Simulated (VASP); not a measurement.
# LaAs2Rh2 (P4/nmm) in VASP: single point with PBEsol

Aim: the single point of LaAs2Rh2 with PBEsol.

Program: VASP 6.6.1. These are calculated values, not measurements. Logs are shortened: lines on timing, memory, paths and dates and some standing lists are left out, and cuts for length are marked.

**1. The cell of the first run**

The structure is tetragonal, space group P4/nmm (No. 129). The conventional cell has a = 4.347 Å, b = 4.347 Å, c = 9.869 Å, α = 90.00°, β = 90.00°, γ = 90.00°. Within 4.4 Å of La (site symmetry 4mm) lie 9 As at 3.26 to 3.84 Å and 9 Rh at 3.32 to 3.57 Å and 4 La at 4.35 Å. Within 3.3 Å of As (site symmetry -4m2) lie 4 Rh at 2.46 Å and 4 As at 3.07 Å and 4 La at 3.26 Å. As (site symmetry 4mm) has 5 Rh at 2.46 to 2.55 Å and 4 La at 3.29 Å within 3.3 Å. Rh (site symmetry -4m2) has 4 As at 2.55 Å and 4 Rh at 3.07 Å and 4 La at 3.32 Å within 3.4 Å. Rh (site symmetry 4mm) has 5 As at 2.46 Å within 3.2 Å.

**2. Single point, PBEsol**

Contents of INCAR:

```
SYSTEM = LaAs2Rh2
ALGO = Normal
EDIFF = 1E-6
ENCUT = 500
GGA = PS
GGA_COMPAT = .False.
ISIF = 2
ISMEAR = -1
LASPH = .True.
LCHARG = .False.
LMAXMIX = 6
LREAL = .False.
LWAVE = .False.
NBANDS = 62
NELM = 200
PREC = Accurate
SIGMA = 0.15
```

Contents of KPOINTS:

```
k-points
0
Gamma
  6 6 3
  0 0 0
```

Contents of POSCAR:

```
LaAs2Rh2
1.0
    4.3467990000      0.0000000000      0.0000000000
    0.0000000000      4.3467990000      0.0000000000
    0.0000000000      0.0000000000      9.8689310000
La As Rh
2 4 4
Direct
    1.0000000000      0.5000000000      0.2542700000
    0.5000000000      0.0000000000      0.7457300000
    1.0000000000      0.0000000000      0.5000000000
    0.5000000000      0.5000000000      0.5000000000
    1.0000000000      0.5000000000      0.8656580000
    0.5000000000      0.0000000000      0.1343420000
    1.0000000000      0.0000000000      0.0000000000
    0.5000000000      0.5000000000      0.0000000000
    1.0000000000      0.5000000000      0.6160610000
    0.5000000000      0.0000000000      0.3839390000
```

Potentials or basis: VASP PAW PBE potentials, release 64 (La, As, Rh_pv).

The run is started by

```sh
cat potpaw_PBE.64/La/POTCAR potpaw_PBE.64/As/POTCAR potpaw_PBE.64/Rh_pv/POTCAR > POTCAR
mpirun -np 1 vasp_std > vasp.out
```

OUTCAR:

```text
SYSTEM = LaAs2Rh2
   EDIFF = 1E-6
   ENCUT = 500
   GGA = PS
   ISIF = 2
   ISMEAR = -1
   LASPH = .True.
   LREAL = .False.
   NELM = 200
   PREC = Accurate

 ion  position               nearest neighbor table
   1  0.000  0.500  0.254-   3 3.26   4 3.26   3 3.26   4 3.26   6 3.29   6 3.29   6 3.29   6 3.29
                             7 3.32   8 3.32   8 3.32   7 3.32  10 3.33  10 3.33  10 3.33  10 3.33
   2  0.500  0.000  0.746-   3 3.26   4 3.26   4 3.26   3 3.26   5 3.29   5 3.29   5 3.29   5 3.29
                             7 3.32   8 3.32   7 3.32   8 3.32   9 3.33   9 3.33   9 3.33   9 3.33
   3  0.000  0.000  0.500-   9 2.46  10 2.46   9 2.46  10 2.46   1 3.26   1 3.26   2 3.26   2 3.26

   4  0.500  0.500  0.500-   9 2.46  10 2.46  10 2.46   9 2.46   2 3.26   1 3.26   1 3.26   2 3.26

   5  0.000  0.500  0.866-   9 2.46   8 2.55   7 2.55   7 2.55   8 2.55   2 3.29   2 3.29   2 3.29
                             2 3.29
   6  0.500  0.000  0.134-  10 2.46   8 2.55   7 2.55   8 2.55   7 2.55   1 3.29   1 3.29   1 3.29
                             1 3.29
   7  0.000  0.000  0.000-   5 2.55   6 2.55   5 2.55   6 2.55   8 3.07   8 3.07   8 3.07   8 3.07
                             2 3.32   1 3.32   2 3.32   1 3.32
   8  0.500  0.500  0.000-   5 2.55   6 2.55   6 2.55   5 2.55   7 3.07   7 3.07   7 3.07   7 3.07
                             1 3.32   2 3.32   2 3.32   1 3.32
   9  0.000  0.500  0.616-   3 2.46   4 2.46   3 2.46   4 2.46   5 2.46   2 3.33   2 3.33   2 3.33
                             2 3.33
  10  0.500  0.000  0.384-   3 2.46   4 2.46   4 2.46   3 2.46   6 2.46   1 3.33   1 3.33   1 3.33
                             1 3.33

  LATTYP: Found a simple tetragonal cell.
 ALAT       =     4.3467990000
 C/A-ratio  =     2.2703904643

  Lattice vectors:

 A1 = (   4.3467990000,   0.0000000000,   0.0000000000)
 A2 = (   0.0000000000,   4.3467990000,   0.0000000000)
 A3 = (   0.0000000000,   0.0000000000,   9.8689310000)

Analysis of symmetry for initial positions (statically):
=====================================================================
 Subroutine PRICEL returns:
 Original cell was already a primitive cell.

 Routine SETGRP: Setting up the symmetry group for a
 simple tetragonal supercell.

 Subroutine GETGRP returns: Found 16 space group operations
 (whereof  8 operations were pure point group operations)
 out of a pool of 16 trial point group operations.

The static configuration has the point symmetry D_2d.
 The point group associated with its full space group is D_4h.

Analysis of symmetry for dynamics (positions and initial velocities):
=====================================================================
 Subroutine PRICEL returns:
 Original cell was already a primitive cell.

 Routine SETGRP: Setting up the symmetry group for a
 simple tetragonal supercell.

 Subroutine GETGRP returns: Found 16 space group operations
 (whereof  8 operations were pure point group operations)
 out of a pool of 16 trial point group operations.

The dynamic configuration has the point symmetry D_2d.
 The point group associated with its full space group is D_4h.

 Subroutine INISYM returns: Found 16 space group operations
 (whereof  8 operations are pure point group operations),
 and found     1 'primitive' translations

----------------------------------------------------------------------------------------

                                     Primitive cell

  volume of cell :     186.4701

  direct lattice vectors                    reciprocal lattice vectors
     4.346799000  0.000000000  0.000000000     0.230054346  0.000000000  0.000000000
     0.000000000  4.346799000  0.000000000     0.000000000  0.230054346  0.000000000
     0.000000000  0.000000000  9.868931000     0.000000000  0.000000000  0.101328097

  length of vectors
     4.346799000  4.346799000  9.868931000     0.230054346  0.230054346  0.101328097

  position of ions in fractional coordinates (direct lattice)
     0.000000000  0.500000000  0.254270000
     0.500000000  0.000000000  0.745730000
     0.000000000  0.000000000  0.500000000
     0.500000000  0.500000000  0.500000000
     0.000000000  0.500000000  0.865658000
     0.500000000  0.000000000  0.134342000
     0.000000000  0.000000000  0.000000000
     0.500000000  0.500000000  0.000000000
     0.000000000  0.500000000  0.616061000
     0.500000000  0.000000000  0.383939000

  ion indices of the primitive-cell ions
   primitive index   ion index
                 1           1
                 2           2
                 3           3
                 4           4
                 5           5
                 6           6
                 7           7
                 8           8
                 9           9
                10          10

----------------------------------------------------------------------------------------

 KPOINTS: k-points

Automatic generation of k-mesh.
 Grid dimensions read from file:
 generate k-points for:    6    6    3

 Generating k-lattice:

  Cartesian coordinates                     Fractional coordinates (reciprocal lattice)
     0.038342391  0.000000000  0.000000000     0.166666667  0.000000000  0.000000000
     0.000000000  0.038342391  0.000000000     0.000000000  0.166666667  0.000000000
     0.000000000  0.000000000  0.033776032     0.000000000  0.000000000  0.333333333

  Length of vectors
     0.038342391  0.038342391  0.033776032

  Shift w.r.t. Gamma in fractional coordinates (k-lattice)
     0.000000000  0.000000000  0.000000000

 Subroutine IBZKPT returns following result:
 ===========================================

 Found     20 irreducible k-points:

 Following reciprocal coordinates:
            Coordinates               Weight
  0.000000  0.000000  0.000000      1.000000
  0.166667  0.000000  0.000000      4.000000
  0.333333  0.000000  0.000000      4.000000
  0.500000  0.000000  0.000000      2.000000
  0.166667  0.166667  0.000000      4.000000
  0.333333  0.166667  0.000000      8.000000
[... 12 lines left out ...]
  0.500000  0.333333  0.333333      8.000000
  0.500000  0.500000  0.333333      2.000000
   k-points           NKPTS =     20   k-points in BZ     NKDIM =     20   number of bands    NBANDS=     62
   number of dos      NEDOS =    301   number of ions     NIONS =     10
   total plane-waves  NPLWV =  73728
   dimension x,y,z NGX =    32 NGY =   32 NGZ =   72
   dimension x,y,z NGXF=    64 NGYF=   64 NGZF=  144
   ions per type =               2   4   4
   NGX,Y,Z   is equivalent  to a cutoff of  12.24, 12.24, 12.13 a.u.
   NGXF,Y,Z  is equivalent  to a cutoff of  24.48, 24.48, 24.26 a.u.
 SYSTEM =  LaAs2Rh2
   PREC   = accura    normal or accurate (medium, high low for compatibility)
   ISTART =      0    job   : 0-new  1-cont  2-samecut
   ICHARG =      2    charge: 1-file 2-atom 10-const
   ISPIN  =      1    spin polarized calculation?
   LNONCOLLINEAR =      F non collinear calculations
   LSORBIT =      F    spin-orbit coupling
   LASPH  =      T    aspherical Exc in radial PAW
   ENCUT  =  500.0 eV  36.75 Ry    6.06 a.u.   7.93  7.93 17.99*2*pi/ulx,y,z
   NELM   =    200;   NELMIN=  2; NELMDL= -5     # of ELM steps
   EDIFF  = 0.1E-05   stopping-criterion for ELM
   LREAL  =      F    real-space projection
   EDIFFG = 0.1E-04   stopping-criterion for IOM
   NSW    =      0    number of steps for IOM
   IBRION =     -1    ionic relax: 0-MD 1-quasi-New 2-CG
   NFREE  =      0    steps in history (QN), initial steepest desc. (CG)
   ISIF   =      2    stress and relaxation
   ISYM   =      2    0-nonsym 1-usesym 2-fastsym
   POTIM  = 0.5000    time-step for ionic-motion
   TEBEG  =    0.0;   TEEND  =   0.0 temperature during run
   PSTRESS=    0.0 pullay stress
   NELECT =     102.0000    total number of electrons
   NUPDOWN=      -1.0000    fix difference up-down
   EMIN   =  10.00;   EMAX   =-10.00  energy-range for DOS
   EFERMI =   0.00;   METHOD = LEGACY
   ISMEAR =    -1;   SIGMA  =   0.15  broadening in eV -4-tet -1-fermi 0-gaus
   EFERMI_NEDOS =   21; number of points for ismear=-14 and -15
   IALGO  =     38    algorithm
   IMIX   =      4    mixing-type and parameters
     AMIX     =   0.40;   BMIX     =  1.00
     AMIX_MAG =   1.60;   BMIX_MAG =  1.00
  volume/ion in A,a.u.               =      18.65       125.84
  Fermi-wavevector in a.u.,A,eV,Ry     =   1.338870  2.530098 24.389442  1.792573
  Thomas-Fermi vector in A             =   2.467307
   LORBIT       =      0    0 simple, 1 ext, 2 COOP (PROOUT), +10 PAW based schemes
   GGA     = PS    functional components
   LHFCALC =     F    Hartree Fock is set to
   AEXX    =    0.0000 exact exchange contribution
   IVDW    =     0    specifies the selected vdW correction
   LEPSILON=     F    determine dielectric tensor
   LRPA    =     F    only Hartree local field effects (RPA)
 non-spin polarized calculation
  energy-cutoff  :      500.00
  volume of cell :      186.47
 maximum number of plane-waves:      4760
 NGX is ok and might be reduce to    32
   NGX = 15   NGY = 15   NGZ = 35

 number of electron     102.0000044 magnetization

 Free energy of the ion-electron system (eV)
  ---------------------------------------------------
  ext. energy  EPLUGINS =         0.00000000
  ---------------------------------------------------
  free energy    TOTEN  =       -73.84794102 eV

  energy without entropy =      -73.38563856  energy(sigma->0) =      -73.61678979

 E-fermi :   9.2661     XC(G=0): -11.7963

 val. band max:        9.2636290374   @ k =   0.1667   0.1667   0.0000
 cond. band min:       9.2714294848   @ k =   0.5000   0.0000   0.0000
 fundamental gap:      0.0078004473
 Fermi energy:         9.2660653973

 k-point     1 :       0.0000    0.0000    0.0000
  band No.  band energies     occupation
      1     -37.1348      2.00000
      2     -37.1348      2.00000
      3     -37.1293      2.00000
      4     -37.1293      2.00000
      5     -37.1028      2.00000
      6     -37.0953      2.00000
[... 54 lines left out ...]
     61      11.6836      0.00000
     62      11.6960      0.00000

 k-point     2 :       0.1667    0.0000    0.0000
  band No.  band energies     occupation
      1     -37.1352      2.00000
      2     -37.1344      2.00000
      3     -37.1305      2.00000
      4     -37.1296      2.00000
      5     -37.1022      2.00000
      6     -37.0957      2.00000
[... 54 lines left out ...]
     61      11.6472      0.00000
     62      11.6761      0.00000

 k-point     3 :       0.3333    0.0000    0.0000
  band No.  band energies     occupation
      1     -37.1357      2.00000
      2     -37.1333      2.00000
      3     -37.1330      2.00000
      4     -37.1306      2.00000
      5     -37.1005      2.00000
      6     -37.0969      2.00000
[... 1094 lines left out ...]
     61      11.7227      0.00000
     62      11.7318      0.00000

 k-point    20 :       0.5000    0.5000    0.3333
  band No.  band energies     occupation
      1     -37.1389      2.00000
      2     -37.1389      2.00000
      3     -37.1298      2.00000
      4     -37.1298      2.00000
      5     -37.0992      2.00000
      6     -37.0992      2.00000
[... 54 lines left out ...]
     61      11.7170      0.00000
     62      11.7358      0.00000

------------------------ aborting loop because EDIFF is reached ----------------------------------------

  FORCE on cell =-STRESS in cart. coord.  units (eV):
  Direction    XX          YY          ZZ          XY          YZ          ZX
  --------------------------------------------------------------------------------------
  -------------------------------------------------------------------------------------
  Total       -4.2474988     -4.2474988     -3.5725098      0.0000000      0.0000000     -0.0000000
  in kB      -36.4951049    -36.4951049    -30.6955052      0.0000000      0.0000000     -0.0000000
  external PRESSURE =     -34.5619050 kB  Pullay stress =       0.0000000 kB

 VOLUME and BASIS-vectors are now :
 -----------------------------------------------------------------------------
  energy-cutoff  :      500.00
  volume of cell :      186.47
      direct lattice vectors                 reciprocal lattice vectors
     4.346799000  0.000000000  0.000000000     0.230054346  0.000000000  0.000000000
     0.000000000  4.346799000  0.000000000     0.000000000  0.230054346  0.000000000
     0.000000000  0.000000000  9.868931000     0.000000000  0.000000000  0.101328097

 POSITION                                       TOTAL-FORCE (eV/Angst)
 -----------------------------------------------------------------------------------
      0.00000      2.17340      2.50937        -0.000000     -0.000000      0.045703
      2.17340      0.00000      7.35956        -0.000000      0.000000     -0.045703
      0.00000      0.00000      4.93447         0.000000      0.000000      0.000000
      2.17340      2.17340      4.93447         0.000000     -0.000000      0.000000
      0.00000      2.17340      8.54312         0.000000      0.000000      0.038724
      2.17340      0.00000      1.32581         0.000000      0.000000     -0.038724
      0.00000      0.00000      0.00000         0.000000      0.000000      0.000000
      2.17340      2.17340      0.00000         0.000000     -0.000000      0.000000
      0.00000      2.17340      6.07986        -0.000000      0.000000      0.158514
      2.17340      0.00000      3.78907         0.000000      0.000000     -0.158514
 -----------------------------------------------------------------------------------
    total drift:                                0.000000     -0.000000     -0.000000

  FREE ENERGIE OF THE ION-ELECTRON SYSTEM (eV)
  ---------------------------------------------------
  free  energy   TOTEN  =       -73.8479410186 eV

  energy  without entropy=      -73.3856385649  energy(sigma->0) =      -73.61678979
```

Run time: 3.2 min. Hardware: 1 thread of AMD EPYC 9R45 (Zen 5), shared host; peak memory 0.35 GiB.

Results:

```
Free energy            : -73.8479 eV
Pressure               : -3.5 GPa
Largest force          : 0.159 eV/Å
Band gap on the k mesh : zero (bands 51 and 52 overlap by 1.74 eV)
```

Forces on the atoms (eV/Å):
```
La   0.000  0.000  0.046
La   0.000  0.000 -0.046
As   0.000  0.000  0.000
As   0.000  0.000  0.000
As   0.000  0.000  0.039
As   0.000  0.000 -0.039
Rh   0.000  0.000  0.000
Rh   0.000  0.000  0.000
Rh   0.000  0.000  0.159
Rh   0.000  0.000 -0.159
```

Stress tensor (GPa, compression positive):
```
-3.65  0.00  0.00
 0.00 -3.65  0.00
 0.00  0.00 -3.07
```

Caveat: the cell stands under tension; the PAW data sets were made with another functional, which shifts forces and pressure a little; spin-orbit coupling is left out, which moves the levels of the heavy elements.
